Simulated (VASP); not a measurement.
# LaS (Fm-3m) in VASP: a series of runs

The runs below take LaS through single point, with PBEsol.

Everything below comes from runs of VASP 6.6.1. Logs are shortened: lines on timing, memory, paths and dates and some standing lists are left out, and cuts for length are marked.

### Step 1. The cell of the first run

It takes space group Fm-3m (No. 225, cubic). Conventional cell: a = 5.678 Å, b = 5.678 Å, c = 5.678 Å, α = 90.00°, β = 90.00°, γ = 90.00°. Within 3.7 Å of La (site symmetry m-3m) lie 6 S at 2.84 Å. Within 3.7 Å of S (site symmetry m-3m) lie 6 La at 2.84 Å.

### Step 2. Single point, PBEsol

INCAR reads:

```
PREC     = Accurate       # precision mode
ENCUT    = 520            # plane-wave cutoff, eV
EDIFF    = 1E-6           # SCF threshold, eV
ISMEAR   = -1             # smearing method
SIGMA    = 0.1            # smearing width, eV
LREAL    = False          # projectors in reciprocal space
LASPH    = True           # aspherical terms in the spheres
NELM     = 60             # most SCF steps
ALGO     = Normal         # electronic algorithm
ISIF     = 2              # what is computed and relaxed
LWAVE    = False          # write WAVECAR
LCHARG   = True           # write CHGCAR
GGA      = PS             # functional
LELF     = True           # ELF
LVHAR    = True         
NBANDS   = 16             # bands
```

KPOINTS reads:

```
regular mesh
0
Gamma
  14 14 14
```

POSCAR reads:

```
LaS
1.0
    0.0000000000      2.8389771935      2.8389771935
    2.8389771935      0.0000000000      2.8389771935
    2.8389771935      2.8389771935      0.0000000000
La S
1 1
Direct
    0.0000000000      0.0000000000      0.0000000000
    0.5000000000      0.5000000000      0.5000000000
```

Potentials or basis: VASP PAW PBE potentials, release 64 (La, S).

Run with:

```
$ cat potpaw_PBE.64/La/POTCAR potpaw_PBE.64/S/POTCAR > POTCAR
$ mpirun -np 1 vasp_std > vasp.out
```

OUTCAR:

```text
PREC = Accurate
   ENCUT = 520
   EDIFF = 1E-6
   ISMEAR = -1
   LREAL = False
   LASPH = True
   NELM = 60
   ISIF = 2
   GGA = PS

 ion  position               nearest neighbor table
   1  0.000  0.000  0.000-   2 2.84   2 2.84   2 2.84   2 2.84   2 2.84   2 2.84
   2  0.500  0.500  0.500-   1 2.84   1 2.84   1 2.84   1 2.84   1 2.84   1 2.84

  LATTYP: Found a face centered cubic cell.
 ALAT       =     5.6779543870

  Lattice vectors:

 A1 = (   0.0000000000,   2.8389771935,   2.8389771935)
 A2 = (   2.8389771935,   0.0000000000,   2.8389771935)
 A3 = (   2.8389771935,   2.8389771935,   0.0000000000)

Analysis of symmetry for initial positions (statically):
=====================================================================
 Subroutine PRICEL returns:
 Original cell was already a primitive cell.

 Routine SETGRP: Setting up the symmetry group for a
 face centered cubic supercell.

 Subroutine GETGRP returns: Found 48 space group operations
 (whereof 48 operations were pure point group operations)
 out of a pool of 48 trial point group operations.

The static configuration has the point symmetry O_h .

Analysis of symmetry for dynamics (positions and initial velocities):
=====================================================================
 Subroutine PRICEL returns:
 Original cell was already a primitive cell.

 Routine SETGRP: Setting up the symmetry group for a
 face centered cubic supercell.

 Subroutine GETGRP returns: Found 48 space group operations
 (whereof 48 operations were pure point group operations)
 out of a pool of 48 trial point group operations.

The dynamic configuration has the point symmetry O_h .

 Subroutine INISYM returns: Found 48 space group operations
 (whereof 48 operations are pure point group operations),
 and found     1 'primitive' translations

----------------------------------------------------------------------------------------

                                     Primitive cell

  volume of cell :      45.7631

  direct lattice vectors                    reciprocal lattice vectors
     0.000000000  2.838977193  2.838977193    -0.176119766  0.176119766  0.176119766
     2.838977193  0.000000000  2.838977193     0.176119766 -0.176119766  0.176119766
     2.838977193  2.838977193  0.000000000     0.176119766  0.176119766 -0.176119766

  length of vectors
     4.014920050  4.014920050  4.014920050     0.305048384  0.305048384  0.305048384

  position of ions in fractional coordinates (direct lattice)
     0.000000000  0.000000000  0.000000000
     0.500000000  0.500000000  0.500000000

  ion indices of the primitive-cell ions
   primitive index   ion index
                 1           1
                 2           2

----------------------------------------------------------------------------------------

 KPOINTS: regular mesh

Automatic generation of k-mesh.
 Grid dimensions read from file:
 generate k-points for:   14   14   14

 Generating k-lattice:

  Cartesian coordinates                     Fractional coordinates (reciprocal lattice)
    -0.012579983  0.012579983  0.012579983     0.071428571  0.000000000  0.000000000
     0.012579983 -0.012579983  0.012579983     0.000000000  0.071428571  0.000000000
     0.012579983  0.012579983 -0.012579983     0.000000000  0.000000000  0.071428571

  Length of vectors
     0.021789170  0.021789170  0.021789170

  Shift w.r.t. Gamma in fractional coordinates (k-lattice)
     0.000000000  0.000000000  0.000000000

 Subroutine IBZKPT returns following result:
 ===========================================

 Found    104 irreducible k-points:

 Following reciprocal coordinates:
            Coordinates               Weight
  0.000000  0.000000  0.000000      1.000000
  0.071429  0.000000  0.000000      8.000000
  0.142857  0.000000  0.000000      8.000000
  0.214286  0.000000  0.000000      8.000000
  0.285714  0.000000  0.000000      8.000000
  0.357143  0.000000  0.000000      8.000000
[... 16 lines left out ...]
  0.214286  0.142857  0.000000     24.000000
  0.285714  0.142857  0.000000     24.000000
 [... further k-points ...]
   k-points           NKPTS =    104   k-points in BZ     NKDIM =    104   number of bands    NBANDS=     16
   number of dos      NEDOS =    301   number of ions     NIONS =      2
   total plane-waves  NPLWV =  27000
   dimension x,y,z NGX =    30 NGY =   30 NGZ =   30
   dimension x,y,z NGXF=    60 NGYF=   60 NGZF=   60
   ions per type =               1   1
   NGX,Y,Z   is equivalent  to a cutoff of  12.42, 12.42, 12.42 a.u.
   NGXF,Y,Z  is equivalent  to a cutoff of  24.84, 24.84, 24.84 a.u.
 SYSTEM =  unknown system
   PREC   = accura    normal or accurate (medium, high low for compatibility)
   ISTART =      0    job   : 0-new  1-cont  2-samecut
   ICHARG =      2    charge: 1-file 2-atom 10-const
   ISPIN  =      1    spin polarized calculation?
   LNONCOLLINEAR =      F non collinear calculations
   LSORBIT =      F    spin-orbit coupling
   LASPH  =      T    aspherical Exc in radial PAW
   ENCUT  =  520.0 eV  38.22 Ry    6.18 a.u.   7.47  7.47  7.47*2*pi/ulx,y,z
   NELM   =     60;   NELMIN=  2; NELMDL= -5     # of ELM steps
   EDIFF  = 0.1E-05   stopping-criterion for ELM
   LREAL  =      F    real-space projection
   EDIFFG = 0.1E-04   stopping-criterion for IOM
   NSW    =      0    number of steps for IOM
   IBRION =     -1    ionic relax: 0-MD 1-quasi-New 2-CG
   NFREE  =      0    steps in history (QN), initial steepest desc. (CG)
   ISIF   =      2    stress and relaxation
   ISYM   =      2    0-nonsym 1-usesym 2-fastsym
   POTIM  = 0.5000    time-step for ionic-motion
   TEBEG  =    0.0;   TEEND  =   0.0 temperature during run
   PSTRESS=    0.0 pullay stress
   NELECT =      17.0000    total number of electrons
   NUPDOWN=      -1.0000    fix difference up-down
   EMIN   =  10.00;   EMAX   =-10.00  energy-range for DOS
   EFERMI =   0.00;   METHOD = LEGACY
   ISMEAR =    -1;   SIGMA  =   0.10  broadening in eV -4-tet -1-fermi 0-gaus
   EFERMI_NEDOS =   21; number of points for ismear=-14 and -15
   IALGO  =     38    algorithm
   IMIX   =      4    mixing-type and parameters
     AMIX     =   0.40;   BMIX     =  1.00
     AMIX_MAG =   1.60;   BMIX_MAG =  1.00
  volume/ion in A,a.u.               =      22.88       154.41
  Fermi-wavevector in a.u.,A,eV,Ry     =   1.176845  2.223914 18.843579  1.384964
  Thomas-Fermi vector in A             =   2.313202
   LORBIT       =      0    0 simple, 1 ext, 2 COOP (PROOUT), +10 PAW based schemes
   GGA     = PS    functional components
   LHFCALC =     F    Hartree Fock is set to
   AEXX    =    0.0000 exact exchange contribution
   IVDW    =     0    specifies the selected vdW correction
   LEPSILON=     F    determine dielectric tensor
   LRPA    =     F    only Hartree local field effects (RPA)
 non-spin polarized calculation
  energy-cutoff  :      520.00
  volume of cell :       45.76
 maximum number of plane-waves:      1248
 NGX is ok and might be reduce to    30
   NGX = 15   NGY = 15   NGZ = 15

 number of electron      17.0000000 magnetization

 Free energy of the ion-electron system (eV)
  ---------------------------------------------------
  ext. energy  EPLUGINS =         0.00000000
  ---------------------------------------------------
  free energy    TOTEN  =       -14.15262538 eV

  energy without entropy =      -14.11929535  energy(sigma->0) =      -14.13596036

 E-fermi :   9.6653     XC(G=0): -10.6535

 val. band max:        9.6547449101   @ k =   0.5000   0.2143   0.0000
 cond. band min:       9.6661831147   @ k =   0.3571   0.1429   0.0714
 fundamental gap:      0.0114382046
 Fermi energy:         9.6652562582

 k-point     1 :       0.0000    0.0000    0.0000
  band No.  band energies     occupation
      1     -23.0139      2.00000
      2      -6.4924      2.00000
      3      -6.4924      2.00000
      4      -6.4924      2.00000
      5      -4.2869      2.00000
      6       6.4776      2.00000
[... 8 lines left out ...]
     15      11.8298      0.00000
     16      12.3061      0.00000

 k-point     2 :       0.0714    0.0000    0.0000
  band No.  band energies     occupation
      1     -23.0079      2.00000
      2      -6.6385      2.00000
      3      -6.4962      2.00000
      4      -6.4962      2.00000
      5      -4.1289      2.00000
      6       6.2779      2.00000
[... 8 lines left out ...]
     15      12.0530      0.00000
     16      12.3085      0.00000

 k-point     3 :       0.1429    0.0000    0.0000
  band No.  band energies     occupation
      1     -22.9912      2.00000
      2      -6.9752      2.00000
      3      -6.5068      2.00000
      4      -6.5068      2.00000
      5      -3.7578      2.00000
      6       5.7862      2.00000
[... 8 lines left out ...]
     15      12.3099      0.00000
     16      12.3650      0.00000

 k-point     4 :       0.2143    0.0000    0.0000
  band No.  band energies     occupation
      1     -22.9669      2.00000
      2      -7.3589      2.00000
      3      -6.5220      2.00000
      4      -6.5220      2.00000
      5      -3.3206      2.00000
      6       5.1866      2.00000
[... 8 lines left out ...]
     15      12.3140      0.00000
     16      12.4486      0.00000
[... 324 lines left out ...]
 k-point    22 :       0.1429    0.1429    0.0000
  band No.  band energies     occupation
      1     -22.9839      2.00000
      2      -6.9701      2.00000
      3      -6.5676      2.00000
      4      -6.5676      2.00000
      5      -3.6938      2.00000
      6       5.1780      2.00000
[... 8 lines left out ...]
     15      12.3219      0.00000
     16      12.3800      0.00000

 k-point    23 :       0.2143    0.1429    0.0000
  band No.  band energies     occupation
      1     -22.9659      2.00000
      2      -7.1968      2.00000
      3      -6.6012      2.00000
      4      -6.5872      2.00000
      5      -3.4666      2.00000
      6       4.8450      2.00000
[... 8 lines left out ...]
     15      12.3188      0.00000
     16      12.4285      0.00000

 k-point    24 :       0.2857    0.1429    0.0000
  band No.  band energies     occupation
      1     -22.9423      2.00000
      2      -7.4794      2.00000
      3      -6.6281      2.00000
      4      -6.6030      2.00000
      5      -3.2026      2.00000
      6       4.5971      2.00000
[... 8 lines left out ...]
     15      12.3055      0.00000
     16      12.4951      0.00000

 [... further k-points ...]

------------------------ aborting loop because EDIFF is reached ----------------------------------------

  FORCE on cell =-STRESS in cart. coord.  units (eV):
  Direction    XX          YY          ZZ          XY          YZ          ZX
  --------------------------------------------------------------------------------------
  -------------------------------------------------------------------------------------
  Total        1.9676680      1.9676680      1.9676680      0.0000000      0.0000000     -0.0000000
  in kB       68.8884940     68.8884940     68.8884940      0.0000000      0.0000000     -0.0000000
  external PRESSURE =      68.8884940 kB  Pullay stress =       0.0000000 kB

 VOLUME and BASIS-vectors are now :
 -----------------------------------------------------------------------------
  energy-cutoff  :      520.00
  volume of cell :       45.76
      direct lattice vectors                 reciprocal lattice vectors
     0.000000000  2.838977193  2.838977193    -0.176119766  0.176119766  0.176119766
     2.838977193  0.000000000  2.838977193     0.176119766 -0.176119766  0.176119766
     2.838977193  2.838977193  0.000000000     0.176119766  0.176119766 -0.176119766

 POSITION                                       TOTAL-FORCE (eV/Angst)
 -----------------------------------------------------------------------------------
      0.00000      0.00000      0.00000        -0.000000      0.000000      0.000000
      2.83898      2.83898      2.83898         0.000000     -0.000000     -0.000000
 -----------------------------------------------------------------------------------
    total drift:                               -0.000000      0.000000      0.000000

  FREE ENERGIE OF THE ION-ELECTRON SYSTEM (eV)
  ---------------------------------------------------
  free  energy   TOTEN  =       -14.1526253804 eV

  energy  without entropy=      -14.1192953493  energy(sigma->0) =      -14.13596036
```

Wall time 68 s (1 thread of AMD EPYC 7R13 (Zen 3), shared host); peak memory 0.21 GiB.

Results:

| Quantity | Value |
| --- | --- |
| Free energy | -14.1526 eV |
| Pressure | 6.9 GPa |
| Band gap on the k mesh | zero (an odd number of electrons rules out a gap without spin polarisation) |

Levels at points of the mesh, in eV from the Fermi level:
```
           k point  band 4  band 5  band 6  band 7  band 8  band 9  band 10  band 11  band 12  band 13
(0.00, 0.00, 0.00)  -16.16  -13.95   -3.19   -3.19   -3.19    0.17     0.17     0.17     1.27     1.27
(0.50, 0.00, 0.00)  -16.23  -11.92   -5.94   -4.91   -4.91    1.41     1.92     1.92     2.40     2.40
(0.50, 0.50, 0.00)  -16.55  -13.91   -3.35   -3.12   -3.12   -2.12     2.18     2.19     2.35     2.35
```

Caveat: the cell stands under pressure; the PAW data sets were made with another functional, which shifts forces and pressure a little; spin-orbit coupling is left out, which moves the levels of the heavy elements.

(Part 1 of 2 ends here.)
